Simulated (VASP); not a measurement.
# RbMnF3 (P4/mmm) in VASP: a series of runs, part 2 of 2

VASP 6.6.1. Earlier steps stand in the parts before.

**5. Single point, PBEsol, collinear spin, ferromagnetic start (uniaxial strain along a: +1.5 %)**

INCAR reads:

```
SYSTEM = RbMnF3
PREC = Accurate
ENCUT = 520
EDIFF = 1E-7
ISMEAR = 0
SIGMA = 0.02
LREAL = .False.
LASPH = .True.
NELM = 150
ALGO = Normal
ISIF = 2
LWAVE = .False.
LCHARG = .True.
ISPIN = 2
MAGMOM = 0 4.58 0 0 0
LORBIT = 11
LMAXMIX = 4
GGA = PS
LELF = .True.
LVHAR = .True.
NBANDS = 34
```

KPOINTS reads:

```
Automatic mesh
0
Gamma
  6 6 6
  0 0 0
```

POSCAR reads:

```
RbMnF3
1.0
    4.2866353246      0.0000000000      0.0000000000
    0.0000000000      4.2074487114      0.0000000000
    0.0000000000      0.0000000000      4.2074487114
Rb Mn F
1 1 3
Direct
    0.0000000000      0.0000000000      0.0000000000
    0.5000000000      0.5000000000      0.5000000000
    0.5000000000      0.0000000000      0.5000000000
    0.5000000000      0.5000000000      0.0000000000
    0.0000000000      0.5000000000      0.5000000000
```

Potentials or basis: VASP PAW PBE potentials, release 64 (Rb_sv, Mn_pv, F).

Started as:

```console
cat potpaw_PBE.64/Rb_sv/POTCAR potpaw_PBE.64/Mn_pv/POTCAR potpaw_PBE.64/F/POTCAR > POTCAR
mpirun -np 1 vasp_std > vasp.out
```

OUTCAR:

```text
SYSTEM = RbMnF3
   PREC = Accurate
   ENCUT = 520
   EDIFF = 1E-7
   ISMEAR = 0
   LREAL = .False.
   LASPH = .True.
   NELM = 150
   ISIF = 2
   ISPIN = 2
   LORBIT = 11
   GGA = PS

 ion  position               nearest neighbor table
   1  0.000  0.000  0.000-   5 2.98   5 2.98   5 2.98   5 2.98   4 3.00   4 3.00   3 3.00   3 3.00
                             3 3.00   4 3.00   3 3.00   4 3.00   2 3.67   2 3.67   2 3.67   2 3.67
   2  0.500  0.500  0.500-   3 2.10   4 2.10   4 2.10   3 2.10   5 2.14   5 2.14   1 3.67   1 3.67
                             1 3.67   1 3.67   1 3.67   1 3.67   1 3.67   1 3.67
   3  0.500  0.000  0.500-   2 2.10   2 2.10   1 3.00   1 3.00   1 3.00   1 3.00
[... 1971 lines left out ...]

 POSITION                                       TOTAL-FORCE (eV/Angst)
 -----------------------------------------------------------------------------------
      0.00000      0.00000      0.00000         0.000000      0.000000      0.000000
      2.14332      2.10372      2.10372         0.000000      0.000000      0.000000
      2.14332      0.00000      2.10372         0.000000      0.000000      0.000000
      2.14332      2.10372      0.00000         0.000000      0.000000      0.000000
      0.00000      2.10372      2.10372         0.000000      0.000000      0.000000
 -----------------------------------------------------------------------------------
    total drift:                                0.000000     -0.000000     -0.000000

  FREE ENERGIE OF THE ION-ELECTRON SYSTEM (eV)
  ---------------------------------------------------
  free  energy   TOTEN  =       -29.1509864590 eV

  energy  without entropy=      -29.1509864590  energy(sigma->0) =      -29.15098646

 total charge

# of ion       s       p       d       tot
------------------------------------------
    1        1.935   5.358   0.023   7.316
    2        0.174   6.158   4.956  11.288
    3        1.731   4.347   0.000   6.078
    4        1.731   4.347   0.000   6.078
    5        1.731   4.342   0.000   6.073
--------------------------------------------------
tot          7.302  24.553   4.979  36.834

 magnetization (x)

# of ion       s       p       d       tot
------------------------------------------
    1       -0.000   0.000   0.000   0.001
    2        0.027   0.025   4.515   4.566
    3        0.006   0.059   0.000   0.065
    4        0.006   0.059   0.000   0.065
    5        0.006   0.057   0.000   0.063
--------------------------------------------------
tot          0.045   0.200   4.515   4.760
```

OSZICAR:

```text
N       E                     dE             d eps       ncg     rms          rms(c)
DAV:   1     0.420553356948E+03    0.42055E+03   -0.23286E+04  5440   0.132E+03
DAV:   2    -0.124558768407E+01   -0.42180E+03   -0.39782E+03  6104   0.371E+02
DAV:   3    -0.311474193686E+02   -0.29902E+02   -0.29588E+02  6522   0.107E+02
DAV:   4    -0.317792564427E+02   -0.63184E+00   -0.63049E+00  7404   0.145E+01
DAV:   5    -0.317867516231E+02   -0.74952E-02   -0.74927E-02  6296   0.145E+00    0.150E+01
DAV:   6    -0.291438089453E+02    0.26429E+01   -0.92393E+00  6252   0.257E+01    0.123E+01
DAV:   7    -0.291632980782E+02   -0.19489E-01   -0.90696E-01  5768   0.649E+00    0.824E+00
DAV:   8    -0.291353701767E+02    0.27928E-01   -0.11398E-01  6306   0.264E+00    0.370E+00
DAV:   9    -0.291489709252E+02   -0.13601E-01   -0.24580E-02  6158   0.153E+00    0.543E-01
DAV:  10    -0.291505339273E+02   -0.15630E-02   -0.53530E-03  6026   0.432E-01    0.132E-01
DAV:  11    -0.291508186085E+02   -0.28468E-03   -0.28635E-04  5962   0.117E-01    0.676E-02
DAV:  12    -0.291509694660E+02   -0.15086E-03   -0.13374E-04  6266   0.715E-02    0.223E-02
DAV:  13    -0.291509842639E+02   -0.14798E-04   -0.10855E-05  6178   0.266E-02    0.110E-02
DAV:  14    -0.291509857935E+02   -0.15297E-05   -0.25241E-06  6054   0.107E-02    0.407E-03
DAV:  15    -0.291509864009E+02   -0.60733E-06   -0.81699E-07  6294   0.615E-03    0.153E-03
DAV:  16    -0.291509864590E+02   -0.58101E-07   -0.85838E-08  4486   0.209E-03
   1 F= -.29150986E+02 E0= -.29150986E+02  d E =-.491499E-23  mag=     5.0000
```

stdout:

```text
POSCAR found type information on POSCAR RbMnF
 POSCAR found :  3 types and       5 ions
 scaLAPACK will be used
 -----------------------------------------------------------------------------
|                                                                             |
|                                                                             |
|     You enforced a specific xc type in the INCAR file but a different       |
|     I HOPE YOU KNOW WHAT YOU ARE DOING!                                     |
|                                                                             |
 -----------------------------------------------------------------------------

 LDA part: xc-table for (Slater+PW92), standard interpolation
 POSCAR, INCAR and KPOINTS ok, starting setup
 FFT: planning ... GRIDC
 FFT: planning ... GRID_SOFT
 FFT: planning ... GRID
 WAVECAR not read
 entering main loop
```

Run time: 94 s. Hardware: 1 thread of AMD EPYC 9R45 (Zen 5), shared host; peak memory 0.27 GiB.

Results:

| Property | Result |
| --- | --- |
| Free energy | -29.1510 eV |
| Pressure | -0.5 GPa |
| Band gap on the k mesh | 1.32 eV (least direct gap 1.99 eV) |
| Net moment | 5.00 μB per cell |
| Site moments | Rb +0.00; Mn +4.57; F +0.07, +0.06 (each value once) μB |
| Valence electrons inside the program's atomic spheres | Rb 7.32; Mn 11.29; F 6.08, 6.07 (each value once) |

Levels at points of the mesh, in eV from the valence-band top:
Spin up:
```
           k point  band 22  band 23  band 24  band 25  band 26  band 27
(0.00, 0.00, 0.00)    -2.76    -2.17    -2.11     1.32     4.90     4.98
(0.50, 0.00, 0.00)    -2.23    -2.11    -1.19     4.33     4.49     5.81
(0.00, 0.50, 0.00)    -2.16    -2.15    -1.14     4.47     4.55     5.93
(0.50, 0.50, 0.00)    -1.92    -1.73    -0.12     4.93     6.35     6.89
(0.00, 0.50, 0.50)    -1.87    -1.80     0.00     5.01     6.43     6.99
(0.50, 0.50, 0.50)    -1.85    -0.16     0.00     4.79     4.80     4.80
```
Spin down:
```tsv
k point	band 16	band 17	band 18	band 19	band 20	band 21	band 22	band 23
(0.00, 0.00, 0.00)	-5.07	-4.83	-4.81	-4.81	1.47	1.47	1.48	1.99
(0.50, 0.00, 0.00)	-5.19	-5.19	-5.07	-5.07	1.55	1.95	1.95	2.31
(0.00, 0.50, 0.00)	-5.34	-5.26	-5.05	-5.02	1.54	2.01	2.01	2.27
(0.50, 0.50, 0.00)	-5.43	-5.19	-5.19	-4.60	1.94	1.99	2.30	2.48
(0.00, 0.50, 0.50)	-5.58	-5.05	-5.05	-4.62	1.99	1.99	2.35	2.39
(0.50, 0.50, 0.50)	-5.73	-4.60	-4.58	-4.58	2.32	2.32	2.36	3.75
```

Caveat: the cell differs from its parent crystal (uniaxial strain along a: +1.5 %); the PAW data sets were made with another functional, which shifts forces and pressure a little; a cell with one magnetic atom can't hold antiferromagnetic order, which such compounds often take. A k mesh can miss the band edges.

**6. Single point, PBEsol, collinear spin, ferromagnetic start (uniaxial strain along a: +3.0 %, then relaxed in part)**

INCAR reads:

```
SYSTEM = RbMnF3
PREC = Accurate ; ENCUT = 520
EDIFF = 1E-6 ; ISMEAR = 0
SIGMA = 0.02 ; LREAL = .False.
LASPH = .True. ; NELM = 150
ALGO = Normal ; ISIF = 2
LWAVE = .False. ; LCHARG = .False.
ISPIN = 2 ; MAGMOM = 0 4.58 0 0 0
LORBIT = 11 ; LMAXMIX = 4
GGA = PS ; NBANDS = 34
```

KPOINTS reads:

```
regular mesh
0
Gamma
  6 6 6
  0 0 0
```

POSCAR, as its differences from that of step 5:

```diff
@@ -2,5 +2,5 @@
 1.0
-    4.2866353246      0.0000000000      0.0000000000
-    0.0000000000      4.2074487114      0.0000000000
-    0.0000000000      0.0000000000      4.2074487114
+    4.3499846151      0.0000000000      0.0000000000
+    0.0000000000      4.1889341648      0.0000000000
+    0.0000000000      0.0000000000      4.1889341648
 Rb Mn F
```

Potentials or basis: VASP PAW PBE potentials, release 64 (Rb_sv, Mn_pv, F).

Started as:

```console
cat potpaw_PBE.64/Rb_sv/POTCAR potpaw_PBE.64/Mn_pv/POTCAR potpaw_PBE.64/F/POTCAR > POTCAR
mpirun -np 1 vasp_std > vasp.out
```

It took 85 s on 1 thread of AMD EPYC 9R45 (Zen 5), shared host; peak memory 0.27 GiB.

Results (log left out):

- Free energy: -29.1388 eV
- Pressure: -0.8 GPa
- Band gap on the k mesh: 1.25 eV (least direct gap 1.94 eV)
- Net moment: 5.00 μB per cell
- Site moments: Rb +0.00; Mn +4.57; F +0.07, +0.06 (each value once) μB
- Valence electrons inside the program's atomic spheres: Rb 7.32; Mn 11.28; F 6.08, 6.07 (each value once)

Stress tensor (GPa, compression positive):
```
-2.42  0.00  0.00
 0.00  0.04  0.00
 0.00  0.00  0.04
```

Levels at points of the mesh, in eV from the valence-band top:
Spin up:
```tsv
k point	band 22	band 23	band 24	band 25	band 26	band 27
(0.00, 0.00, 0.00)	-2.81	-2.28	-2.15	1.25	4.82	4.98
(0.50, 0.00, 0.00)	-2.34	-2.15	-1.31	4.15	4.37	5.68
(0.00, 0.50, 0.00)	-2.21	-2.20	-1.19	4.42	4.51	5.93
(0.50, 0.50, 0.00)	-2.00	-1.78	-0.24	4.83	6.27	6.75
(0.00, 0.50, 0.50)	-1.92	-1.90	0.00	4.99	6.42	6.95
(0.50, 0.50, 0.50)	-1.88	-0.33	0.00	4.72	4.75	4.75
```
Spin down:
```csv
k point,band 16,band 17,band 18,band 19,band 20,band 21,band 22,band 23
"(0.00, 0.00, 0.00)",-5.10,-4.86,-4.81,-4.81,1.41,1.41,1.43,1.87
"(0.50, 0.00, 0.00)",-5.12,-5.12,-5.12,-5.12,1.49,1.85,1.85,2.27
"(0.00, 0.50, 0.00)",-5.41,-5.26,-5.07,-5.02,1.48,1.96,1.96,2.17
"(0.50, 0.50, 0.00)",-5.38,-5.27,-5.27,-4.63,1.84,1.95,2.22,2.44
"(0.00, 0.50, 0.50)",-5.66,-4.99,-4.99,-4.66,1.94,1.94,2.25,2.31
"(0.50, 0.50, 0.50)",-5.74,-4.65,-4.60,-4.60,2.24,2.24,2.33,3.59
```

Caveat: the cell differs from its parent crystal (uniaxial strain along a: +3.0 %, then relaxed in part); the PAW data sets were made with another functional, which shifts forces and pressure a little; a cell with one magnetic atom can't hold antiferromagnetic order, which such compounds often take. A k mesh can miss the band edges.

**7. Single point, PBEsol, collinear spin, ferromagnetic start**

INCAR reads:

```
SYSTEM = RbMnF3
ALGO = Normal ; EDIFF = 1E-7
ENCUT = 520 ; GGA = PS
ISIF = 2 ; ISMEAR = 0
ISPIN = 2 ; LASPH = .TRUE.
LCHARG = .FALSE. ; LMAXMIX = 4
LORBIT = 11 ; LREAL = .FALSE.
LWAVE = .FALSE. ; MAGMOM = 0 4.56 0 0 0
NBANDS = 34 ; NELM = 150
PREC = Accurate ; SIGMA = 0.02
```

KPOINTS reads:

```
k-points
0
G
  6 6 6
  0 0 0
```

POSCAR is that of step 6.

Started as:

```console
cat potpaw_PBE.64/Rb_sv/POTCAR potpaw_PBE.64/Mn_pv/POTCAR potpaw_PBE.64/F/POTCAR > POTCAR
mpirun -np 1 vasp_std > vasp.out
```

It took 85 s on 1 thread of AMD EPYC 9R45 (Zen 5), shared host; peak memory 0.27 GiB.

It converged, with:

* Free energy: -29.1388 eV
* Pressure: -0.8 GPa
* Band gap on the k mesh: 1.25 eV (least direct gap 1.94 eV)
* Net moment: 5.00 μB per cell
* Site moments: Rb +0.00; Mn +4.57; F +0.07, +0.06 (each value once) μB
* Valence electrons inside the program's atomic spheres: Rb 7.32; Mn 11.28; F 6.08, 6.07 (each value once)

Stress tensor (GPa, compression positive):
```
-2.41  0.00  0.00
 0.00  0.05  0.00
 0.00  0.00  0.05
```

Levels at points of the mesh, in eV from the valence-band top:
Spin up:
| k point | band 20 | band 21 | band 22 | band 23 | band 24 | band 25 | band 26 | band 27 | band 28 | band 29 |
| --- | --- | --- | --- | --- | --- | --- | --- | --- | --- | --- |
| (0.00, 0.00, 0.00) | -2.83 | -2.83 | -2.81 | -2.28 | -2.15 | 1.25 | 4.82 | 4.98 | 7.61 | 7.74 |
| (0.50, 0.00, 0.00) | -2.80 | -2.34 | -2.34 | -2.15 | -1.31 | 4.15 | 4.37 | 5.68 | 7.46 | 7.46 |
| (0.00, 0.50, 0.00) | -2.81 | -2.24 | -2.21 | -2.20 | -1.19 | 4.42 | 4.51 | 5.93 | 7.18 | 7.61 |
| (0.50, 0.50, 0.00) | -2.33 | -2.20 | -2.00 | -1.78 | -0.24 | 4.83 | 6.27 | 6.75 | 6.85 | 8.12 |
| (0.00, 0.50, 0.50) | -2.21 | -2.21 | -1.92 | -1.90 | 0.00 | 4.99 | 6.42 | 6.95 | 6.95 | 7.83 |
| (0.50, 0.50, 0.50) | -1.98 | -1.98 | -1.88 | -0.33 | 0.00 | 4.72 | 4.75 | 4.75 | 7.64 | 8.60 |
Spin down:
```
           k point  band 17  band 18  band 19  band 20  band 21  band 22
(0.00, 0.00, 0.00)    -4.86    -4.81    -4.81     1.41     1.41     1.43
(0.50, 0.00, 0.00)    -5.12    -5.12    -5.12     1.49     1.85     1.85
(0.00, 0.50, 0.00)    -5.26    -5.07    -5.02     1.48     1.96     1.96
(0.50, 0.50, 0.00)    -5.27    -5.27    -4.63     1.84     1.95     2.22
(0.00, 0.50, 0.50)    -4.99    -4.99    -4.66     1.94     1.94     2.25
(0.50, 0.50, 0.50)    -4.65    -4.60    -4.60     2.24     2.24     2.33
```

Caveat: the PAW data sets were made with another functional, which shifts forces and pressure a little; a cell with one magnetic atom can't hold antiferromagnetic order, which such compounds often take. A k mesh can miss the band edges.

**8. The runs side by side**

| cell | gap on the mesh (eV) | pressure (GPa) | moment (μB) |
| --- | --- | --- | --- |
| a = 4.350, b = 4.192, c = 4.192 Å, 5 atoms | 1.26 | -0.9 | 5.00 |
| a = 4.413, b = 4.174, c = 4.174 Å, 5 atoms | 1.19 | -1.1 | 5.00 |
| a = 4.287, b = 4.207, c = 4.207 Å, 5 atoms | 1.32 | -0.5 | 5.00 |
| a = 4.350, b = 4.189, c = 4.189 Å, 5 atoms | 1.25 | -0.8 | 5.00 |

Alike in all rows: task single point; level PBEsol; potentials or basis VASP PAW PBE potentials, release 64 (Rb_sv, Mn_pv, F); spin collinear, ferromagnetic start; k mesh 6 × 6 × 6; cutoff (eV) 520; smearing gaussian 0.02 eV.

Caveats: the PAW data sets were made with another functional, which shifts forces and pressure a little; a cell with one magnetic atom can't hold antiferromagnetic order, which such compounds often take.

Absolute energies hang on the potentials; compare differences alone.
